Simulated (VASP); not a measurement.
# LaB6: structure and properties in VASP, part 5 of 7

What structure does LaB6 take at this level, and what are its properties? The start is a cell from a database of measured crystal structures.

VASP 6.6.1; PBE with rVV10; plane waves and PAW (La, B).

Still holding for the runs below: This run has no spin polarisation. Its electron count is odd, so without a moment it is a metal by construction.

So far. Step 8 (Volume scan with PBE + rVV10 (run 3)): The run ends at a pressure of 3.90 GPa, with forces up to 0.080 eV/Å.

### Step 9. Volume scan with PBE + rVV10 (run 4)

The input, INCAR:

```
SYSTEM = LaB6
PREC = Accurate
ENCUT = 420
EDIFF = 1E-06
NELM = 100
ISMEAR = -1
SIGMA = 0.05
LREAL = .FALSE.
ALGO = Normal
GGA = PE
LUSE_VDW = .TRUE.
IVDW_NL = 2
BPARAM = 10
CPARAM = 0.0093
LASPH = .TRUE.
NBANDS = 21
LORBIT = 11
LWAVE = .FALSE.
LCHARG = .FALSE.
KPAR = 2
ISIF = 2
```

The input, POSCAR:

```
LaB6
1.0
    4.1473252675      0.0000000000      0.0000000000
    0.0000000000      4.1473252675      0.0000000000
    0.0000000000      0.0000000000      4.1473252675
La B
1 6
Direct
    0.0000000000      0.0000000000      0.0000000000
    0.5000000000      0.5000000000      0.8004891028
    0.5000000000      0.5000000000      0.1995108972
    0.5000000000      0.8004891028      0.5000000000
    0.8004891028      0.5000000000      0.5000000000
    0.5000000000      0.1995108972      0.5000000000
    0.1995108972      0.5000000000      0.5000000000
```

The input, KPOINTS:

```
Automatic mesh
0
Gamma
6 6 6
0 0 0
```

The projector-augmented-wave data sets are La and B (PBE family, release 64).

Started as:

```sh
mpirun -np 2 vasp_std
```

The log of the run:

```text
[... set-up lines as in an earlier step ...]
 entering main loop
       N       E                     dE             d eps       ncg     rms          rms(c)
Total rVV10 correction in eV:      0.2980908    30.3005447
Total rVV10 correction in eV:      0.2980908    30.3005447
DAV:   1     0.207952775963E+03    0.20795E+03   -0.97310E+03   880   0.147E+03
DAV:   2    -0.235326703519E+02   -0.23149E+03   -0.21374E+03  1040   0.283E+02
DAV:   3    -0.519965735820E+02   -0.28464E+02   -0.26197E+02  1293   0.140E+02
DAV:   4    -0.530807591422E+02   -0.10842E+01   -0.10789E+01  1528   0.231E+01
DAV:   5    -0.531213218027E+02   -0.40563E-01   -0.40441E-01  1305   0.342E+00    0.911E+00
Total rVV10 correction in eV:      0.3381479    30.3005448
Total rVV10 correction in eV:      0.3381479    30.3005448
DAV:   6    -0.489780748644E+02    0.41432E+01   -0.10238E+01  1282   0.177E+01    0.465E+00
Total rVV10 correction in eV:      0.3696893    30.3005447
Total rVV10 correction in eV:      0.3696893    30.3005447
DAV:   7    -0.487027305072E+02    0.27534E+00   -0.47520E+00  1430   0.112E+01    0.192E+00
[...]
Total rVV10 correction in eV:      0.3804061    30.3005447
Total rVV10 correction in eV:      0.3804061    30.3005447
DAV:  12    -0.486598222112E+02    0.43568E-03   -0.97289E-04  1523   0.247E-01    0.985E-02
Total rVV10 correction in eV:      0.3803722    30.3005447
Total rVV10 correction in eV:      0.3803722    30.3005447
DAV:  13    -0.486593104099E+02    0.51180E-03   -0.34029E-03  1483   0.495E-01    0.967E-03
Total rVV10 correction in eV:      0.3803770    30.3005447
Total rVV10 correction in eV:      0.3803770    30.3005447
DAV:  14    -0.486593190318E+02   -0.86219E-05   -0.14254E-04  1339   0.988E-02    0.287E-03
Total rVV10 correction in eV:      0.3804078    30.3005447
Total rVV10 correction in eV:      0.3804078    30.3005447
DAV:  15    -0.486593201239E+02   -0.10921E-05   -0.54006E-06  1377   0.190E-02    0.284E-03
Total rVV10 correction in eV:      0.3804073    30.3005447
Total rVV10 correction in eV:      0.3804073    30.3005447
DAV:  16    -0.486593197021E+02    0.42185E-06   -0.52387E-07  1066   0.797E-03
Total rVV10 correction in eV:      0.3804068    30.3005447
Total rVV10 correction in eV:      0.3804068    30.3005447
Total rVV10 correction in eV:      0.3804061    30.3005447
Total rVV10 correction in eV:      0.3804061    30.3005447
   1 F= -.48659320E+02 E0= -.48654696E+02  d E =-.924796E-02
```

Wall time 53 s (2 MPI ranks of AMD EPYC 7R43, shared host); peak memory 0.47 GiB; 1.7 min of CPU time.

Parts of OUTCAR (step 9):

```text
  Total        0.0627818      0.0627818      0.0627818      0.0000000      0.0000000     -0.0000000
  in kB        1.4100671      1.4100671      1.4100671      0.0000000      0.0000000     -0.0000000
  external PRESSURE =       1.4100671 kB  Pullay stress =       0.0000000 kB

 POSITION                                       TOTAL-FORCE (eV/Angst)
 -----------------------------------------------------------------------------------
      0.00000      0.00000      0.00000         0.000000     -0.000000      0.000000
      2.07366      2.07366      3.31989        -0.000000     -0.000000      0.005334
      2.07366      2.07366      0.82744         0.000000      0.000000     -0.005334
      2.07366      3.31989      2.07366        -0.000000      0.005334      0.000000
      3.31989      2.07366      2.07366         0.005334     -0.000000     -0.000000
      2.07366      0.82744      2.07366         0.000000     -0.005334     -0.000000
      0.82744      2.07366      2.07366        -0.005334      0.000000     -0.000000
 -----------------------------------------------------------------------------------
    total drift:                                0.000000      0.000000      0.000000

  FREE ENERGIE OF THE ION-ELECTRON SYSTEM (eV)
  ---------------------------------------------------
  free  energy   TOTEN  =       -48.6593197021 eV

  energy  without entropy=      -48.6500717466  energy(sigma->0) =      -48.65469572

[... 2 parts as in an earlier step ...]

[... 1 further part left out ...]
[key lines of the parts left out:]
E-fermi :   8.6228
```

The pressure falls from 3.90 to 0.14 GPa.

The run ends at a pressure of 0.14 GPa, with forces up to 0.0053 eV/Å.

### Step 10. Volume scan with PBE + rVV10 (run 5)

INCAR is that of step 9.

Edit POSCAR of step 9 so:

```diff
@@ -2,5 +2,5 @@
 1.0
-    4.1473252675      0.0000000000      0.0000000000
-    0.0000000000      4.1473252675      0.0000000000
-    0.0000000000      0.0000000000      4.1473252675
+    4.1747917982      0.0000000000      0.0000000000
+    0.0000000000      4.1747917982      0.0000000000
+    0.0000000000      0.0000000000      4.1747917982
 La B
```

KPOINTS is that of step 9.

Started as:

```sh
mpirun -np 2 vasp_std
```

The log of the run:

```text
[... set-up lines as in an earlier step ...]
 entering main loop
       N       E                     dE             d eps       ncg     rms          rms(c)
Total rVV10 correction in eV:      0.3051306    30.3005447
Total rVV10 correction in eV:      0.3051306    30.3005447
DAV:   1     0.204545728146E+03    0.20455E+03   -0.96399E+03   856   0.146E+03
DAV:   2    -0.134801097265E+02   -0.21803E+03   -0.19720E+03  1021   0.282E+02
DAV:   3    -0.513954230900E+02   -0.37915E+02   -0.35187E+02  1244   0.133E+02
DAV:   4    -0.529064850698E+02   -0.15111E+01   -0.15047E+01  1550   0.285E+01
DAV:   5    -0.529554156601E+02   -0.48931E-01   -0.48863E-01  1308   0.406E+00    0.892E+00
Total rVV10 correction in eV:      0.3450860    30.3005445
Total rVV10 correction in eV:      0.3450860    30.3005445
DAV:   6    -0.489571377801E+02    0.39983E+01   -0.99472E+00  1311   0.172E+01    0.452E+00
Total rVV10 correction in eV:      0.3763686    30.3005445
Total rVV10 correction in eV:      0.3763686    30.3005445
DAV:   7    -0.486827941267E+02    0.27434E+00   -0.44483E+00  1416   0.108E+01    0.188E+00
[...]
Total rVV10 correction in eV:      0.3871678    30.3005445
Total rVV10 correction in eV:      0.3871678    30.3005445
DAV:  11    -0.486459794587E+02    0.11274E-02   -0.16979E-02  1414   0.118E+00    0.118E-01
Total rVV10 correction in eV:      0.3871643    30.3005445
Total rVV10 correction in eV:      0.3871643    30.3005445
DAV:  12    -0.486458117169E+02    0.16774E-03   -0.70435E-04  1414   0.178E-01    0.802E-02
Total rVV10 correction in eV:      0.3871688    30.3005445
Total rVV10 correction in eV:      0.3871688    30.3005445
DAV:  13    -0.486454688402E+02    0.34288E-03   -0.21538E-03  1491   0.394E-01    0.607E-03
Total rVV10 correction in eV:      0.3871559    30.3005445
Total rVV10 correction in eV:      0.3871559    30.3005445
DAV:  14    -0.486454756335E+02   -0.67933E-05   -0.83080E-05  1327   0.700E-02    0.229E-03
Total rVV10 correction in eV:      0.3871775    30.3005445
Total rVV10 correction in eV:      0.3871775    30.3005445
DAV:  15    -0.486454763025E+02   -0.66909E-06   -0.33137E-06  1330   0.145E-02
Total rVV10 correction in eV:      0.3871842    30.3005445
Total rVV10 correction in eV:      0.3871842    30.3005445
Total rVV10 correction in eV:      0.3871813    30.3005445
Total rVV10 correction in eV:      0.3871813    30.3005445
   1 F= -.48645476E+02 E0= -.48640724E+02  d E =-.950494E-02
```

It took 48 s on 2 MPI ranks; peak memory 0.48 GiB; 94 s of CPU time.

OUTCAR, selected parts (step 10):

```text
  Total       -1.4967113     -1.4967113     -1.4967113      0.0000000      0.0000000     -0.0000000
  in kB      -32.9567337    -32.9567337    -32.9567337      0.0000000      0.0000000     -0.0000000
  external PRESSURE =     -32.9567337 kB  Pullay stress =       0.0000000 kB

 POSITION                                       TOTAL-FORCE (eV/Angst)
 -----------------------------------------------------------------------------------
      0.00000      0.00000      0.00000         0.000000     -0.000000     -0.000000
      2.08740      2.08740      3.34188        -0.000000     -0.000000     -0.065099
      2.08740      2.08740      0.83292         0.000000     -0.000000      0.065099
      2.08740      3.34188      2.08740        -0.000000     -0.065099     -0.000000
      3.34188      2.08740      2.08740        -0.065099     -0.000000     -0.000000
      2.08740      0.83292      2.08740         0.000000      0.065099     -0.000000
      0.83292      2.08740      2.08740         0.065099     -0.000000     -0.000000
 -----------------------------------------------------------------------------------
    total drift:                                0.000000      0.000000      0.000000

  FREE ENERGIE OF THE ION-ELECTRON SYSTEM (eV)
  ---------------------------------------------------
  free  energy   TOTEN  =       -48.6454763025 eV

  energy  without entropy=      -48.6359713621  energy(sigma->0) =      -48.64072383

[... 1 part as in an earlier step ...]

[... 2 further parts left out ...]
[key lines of the parts left out:]
E-fermi :   8.4387
```

The pressure falls from 0.14 to -3.30 GPa, so it vanishes between these two volumes.

### Step 11. Volume scan with PBE + rVV10 (run 6)

INCAR is that of step 10.

Edit POSCAR of step 10 so:

```diff
@@ -2,5 +2,5 @@
 1.0
-    4.1747917982      0.0000000000      0.0000000000
-    0.0000000000      4.1747917982      0.0000000000
-    0.0000000000      0.0000000000      4.1747917982
+    4.2019015955      0.0000000000      0.0000000000
+    0.0000000000      4.2019015955      0.0000000000
+    0.0000000000      0.0000000000      4.2019015955
 La B
```

KPOINTS is that of step 10.

Started as:

```sh
mpirun -np 2 vasp_std
```

The log of the run:

```text
[... set-up lines as in an earlier step ...]
 entering main loop
       N       E                     dE             d eps       ncg     rms          rms(c)
Total rVV10 correction in eV:      0.3120870    30.3005447
Total rVV10 correction in eV:      0.3120870    30.3005447
DAV:   1     0.204960207265E+03    0.20496E+03   -0.97846E+03   864   0.147E+03
DAV:   2    -0.168948977312E+02   -0.22186E+03   -0.19803E+03  1058   0.279E+02
DAV:   3    -0.515592813795E+02   -0.34664E+02   -0.32815E+02  1211   0.134E+02
DAV:   4    -0.527243425558E+02   -0.11651E+01   -0.11500E+01  1543   0.243E+01
DAV:   5    -0.527708338350E+02   -0.46491E-01   -0.46338E-01  1276   0.378E+00    0.873E+00
Total rVV10 correction in eV:      0.3518781    30.3005442
Total rVV10 correction in eV:      0.3518781    30.3005442
DAV:   6    -0.489043397697E+02    0.38665E+01   -0.96447E+00  1295   0.167E+01    0.442E+00
Total rVV10 correction in eV:      0.3830426    30.3005442
Total rVV10 correction in eV:      0.3830426    30.3005442
DAV:   7    -0.486398308944E+02    0.26451E+00   -0.43379E+00  1432   0.104E+01    0.183E+00
[...]
Total rVV10 correction in eV:      0.3938157    30.3005442
Total rVV10 correction in eV:      0.3938157    30.3005442
DAV:  11    -0.486027309107E+02    0.17471E-02   -0.17459E-02  1369   0.121E+00    0.997E-02
Total rVV10 correction in eV:      0.3938099    30.3005442
Total rVV10 correction in eV:      0.3938099    30.3005442
DAV:  12    -0.486027379170E+02   -0.70063E-05   -0.52668E-04  1369   0.160E-01    0.786E-02
Total rVV10 correction in eV:      0.3938520    30.3005442
Total rVV10 correction in eV:      0.3938520    30.3005442
DAV:  13    -0.486024158823E+02    0.32203E-03   -0.19953E-03  1467   0.379E-01    0.474E-03
Total rVV10 correction in eV:      0.3938353    30.3005442
Total rVV10 correction in eV:      0.3938353    30.3005442
DAV:  14    -0.486024223984E+02   -0.65162E-05   -0.73903E-05  1377   0.611E-02    0.290E-03
Total rVV10 correction in eV:      0.3938542    30.3005442
Total rVV10 correction in eV:      0.3938542    30.3005442
DAV:  15    -0.486024223322E+02    0.66291E-07   -0.32925E-06  1244   0.128E-02
Total rVV10 correction in eV:      0.3938611    30.3005442
Total rVV10 correction in eV:      0.3938611    30.3005442
Total rVV10 correction in eV:      0.3938590    30.3005442
Total rVV10 correction in eV:      0.3938590    30.3005442
   1 F= -.48602422E+02 E0= -.48597545E+02  d E =-.975438E-02
```

Wall time 48 s (2 MPI ranks); peak memory 0.47 GiB.

Parts of OUTCAR (step 11):

```text
  Total       -2.9728882     -2.9728882     -2.9728882      0.0000000      0.0000000     -0.0000000
  in kB      -64.2024395    -64.2024395    -64.2024395      0.0000000      0.0000000     -0.0000000
  external PRESSURE =     -64.2024395 kB  Pullay stress =       0.0000000 kB

 POSITION                                       TOTAL-FORCE (eV/Angst)
 -----------------------------------------------------------------------------------
      0.00000      0.00000      0.00000         0.000000     -0.000000     -0.000000
      2.10095      2.10095      3.36358         0.000000     -0.000000     -0.131127
      2.10095      2.10095      0.83833         0.000000      0.000000      0.131127
      2.10095      3.36358      2.10095        -0.000000     -0.131127     -0.000000
      3.36358      2.10095      2.10095        -0.131127     -0.000000      0.000000
      2.10095      0.83833      2.10095         0.000000      0.131127      0.000000
      0.83833      2.10095      2.10095         0.131127      0.000000     -0.000000
 -----------------------------------------------------------------------------------
    total drift:                                0.000000      0.000000      0.000000

  FREE ENERGIE OF THE ION-ELECTRON SYSTEM (eV)
  ---------------------------------------------------
  free  energy   TOTEN  =       -48.6024223322 eV

  energy  without entropy=      -48.5926679484  energy(sigma->0) =      -48.59754514

[... 1 part as in an earlier step ...]

[... 2 further parts left out ...]
[key lines of the parts left out:]
E-fermi :   8.2603
```

The pressure falls from -3.30 to -6.42 GPa.

The run ends at a pressure of -6.42 GPa, with forces up to 0.13 eV/Å.

### Step 12. Volume scan with PBE + rVV10 (run 7)

INCAR is that of step 11.

Edit POSCAR of step 11 so:

```diff
@@ -2,5 +2,5 @@
 1.0
-    4.2019015955      0.0000000000      0.0000000000
-    0.0000000000      4.2019015955      0.0000000000
-    0.0000000000      0.0000000000      4.2019015955
+    4.2286660215      0.0000000000      0.0000000000
+    0.0000000000      4.2286660215      0.0000000000
+    0.0000000000      0.0000000000      4.2286660215
 La B
```

KPOINTS is that of step 11.

Started as:

```sh
mpirun -np 2 vasp_std
```

The log of the run:

```text
[... set-up lines as in an earlier step ...]
 entering main loop
       N       E                     dE             d eps       ncg     rms          rms(c)
Total rVV10 correction in eV:      0.3189605    30.3005447
Total rVV10 correction in eV:      0.3189605    30.3005447
DAV:   1     0.199961642412E+03    0.19996E+03   -0.95732E+03   848   0.143E+03
DAV:   2    -0.258852608526E+02   -0.22585E+03   -0.20877E+03  1096   0.276E+02
DAV:   3    -0.515433005681E+02   -0.25658E+02   -0.24330E+02  1231   0.132E+02
DAV:   4    -0.525361283898E+02   -0.99283E+00   -0.98807E+00  1584   0.210E+01
DAV:   5    -0.525665010133E+02   -0.30373E-01   -0.30301E-01  1318   0.309E+00    0.855E+00
Total rVV10 correction in eV:      0.3586133    30.3005441
Total rVV10 correction in eV:      0.3586133    30.3005441
DAV:   6    -0.488264330169E+02    0.37401E+01   -0.94841E+00  1306   0.164E+01    0.431E+00
Total rVV10 correction in eV:      0.3895543    30.3005440
Total rVV10 correction in eV:      0.3895543    30.3005440
DAV:   7    -0.485644383526E+02    0.26199E+00   -0.40811E+00  1395   0.995E+00    0.180E+00
[...]
Total rVV10 correction in eV:      0.4003913    30.3005440
Total rVV10 correction in eV:      0.4003913    30.3005440
DAV:  11    -0.485328665512E+02    0.18733E-02   -0.18562E-02  1374   0.127E+00    0.776E-02
Total rVV10 correction in eV:      0.4003923    30.3005440
Total rVV10 correction in eV:      0.4003923    30.3005440
DAV:  12    -0.485330127074E+02   -0.14616E-03   -0.56706E-04  1438   0.218E-01    0.703E-02
Total rVV10 correction in eV:      0.4004395    30.3005440
Total rVV10 correction in eV:      0.4004395    30.3005440
DAV:  13    -0.485327570871E+02    0.25562E-03   -0.15450E-03  1448   0.339E-01    0.405E-03
Total rVV10 correction in eV:      0.4004187    30.3005440
Total rVV10 correction in eV:      0.4004187    30.3005440
DAV:  14    -0.485327627309E+02   -0.56438E-05   -0.58596E-05  1279   0.494E-02    0.404E-03
Total rVV10 correction in eV:      0.4004349    30.3005440
Total rVV10 correction in eV:      0.4004349    30.3005440
DAV:  15    -0.485327617813E+02    0.94959E-06   -0.82691E-06  1379   0.239E-02
Total rVV10 correction in eV:      0.4004423    30.3005440
Total rVV10 correction in eV:      0.4004423    30.3005440
Total rVV10 correction in eV:      0.4004406    30.3005440
Total rVV10 correction in eV:      0.4004406    30.3005440
   1 F= -.48532762E+02 E0= -.48527763E+02  d E =-.999846E-02
```

Elapsed: 48 s, on 2 MPI ranks; peak memory 0.47 GiB; 94 s of CPU time.

From OUTCAR (step 12):

```text
  Total       -4.3734394     -4.3734394     -4.3734394     -0.0000000     -0.0000000      0.0000000
  in kB      -92.6666651    -92.6666651    -92.6666651     -0.0000000     -0.0000000      0.0000000
  external PRESSURE =     -92.6666651 kB  Pullay stress =       0.0000000 kB

 POSITION                                       TOTAL-FORCE (eV/Angst)
 -----------------------------------------------------------------------------------
      0.00000      0.00000      0.00000         0.000000     -0.000000      0.000000
      2.11433      2.11433      3.38500         0.000000      0.000000     -0.193337
      2.11433      2.11433      0.84366         0.000000     -0.000000      0.193337
      2.11433      3.38500      2.11433         0.000000     -0.193337     -0.000000
      3.38500      2.11433      2.11433        -0.193337     -0.000000     -0.000000
      2.11433      0.84366      2.11433         0.000000      0.193337      0.000000
      0.84366      2.11433      2.11433         0.193337      0.000000      0.000000
 -----------------------------------------------------------------------------------
    total drift:                                0.000000      0.000000      0.000000

  FREE ENERGIE OF THE ION-ELECTRON SYSTEM (eV)
  ---------------------------------------------------
  free  energy   TOTEN  =       -48.5327617813 eV

  energy  without entropy=      -48.5227633207  energy(sigma->0) =      -48.52776255

[... 1 part as in an earlier step ...]

[... 2 further parts left out ...]
[key lines of the parts left out:]
E-fermi :   8.0873
```

The pressure falls from -6.42 to -9.27 GPa.

The run ends at a pressure of -9.27 GPa, with forces up to 0.19 eV/Å.

### Step 13. Fit for PBE + rVV10

This step: Birch-Murnaghan fit, PBE with rVV10; plane waves and PAW (VASP 6.6.1).

This step runs nothing: it gathers the runs above.

Numbers from this step:

| Quantity | Value |
| --- | --- |
| pressure derivative of the bulk modulus | 3.643 |
| r.m.s. error of the fit | 1.03e-6 eV/atom |
| minimum inside the sampled range | yes |
| bulk modulus | 179.1 GPa |
| equilibrium volume of the fit | 10.20 Å³/atom |

Energy above the fitted minimum against volume:

```
volume (Å³/atom)  energy above the fitted minimum (eV/atom)
           9.579                                     0.0233
           9.783                                     0.0102
           9.987                                    0.00258
          10.191                                     5.1e-6
          10.395                                    0.00200
          10.598                                    0.00817
          10.802                                     0.0181
```

The fitted volume lies +0.10 % from the relaxed one. The atoms bear forces along the scan, since they were held; freeing them would lower the modulus.

[end of part 5 of 7]

[Lines on the potential files, build, host, timing and source positions are cut from VASP's logs without a mark.]

[Logs are printed without paths, hosts, clocks, repeated set-up lines and the standing remarks that a program may print on its own settings, such as how far it seeks lower states.]

[Hosts, paths, dates, database ids (printed as entryN), source tags and the programs' standing remarks are cut or masked in the printed files.]

[A measured line is paired with the nearest computed mode of its activity, which favours agreement.]

[In band tables of VASP the shares of atoms and orbitals are scaled to a sum of 1 inside the atoms' spheres.]
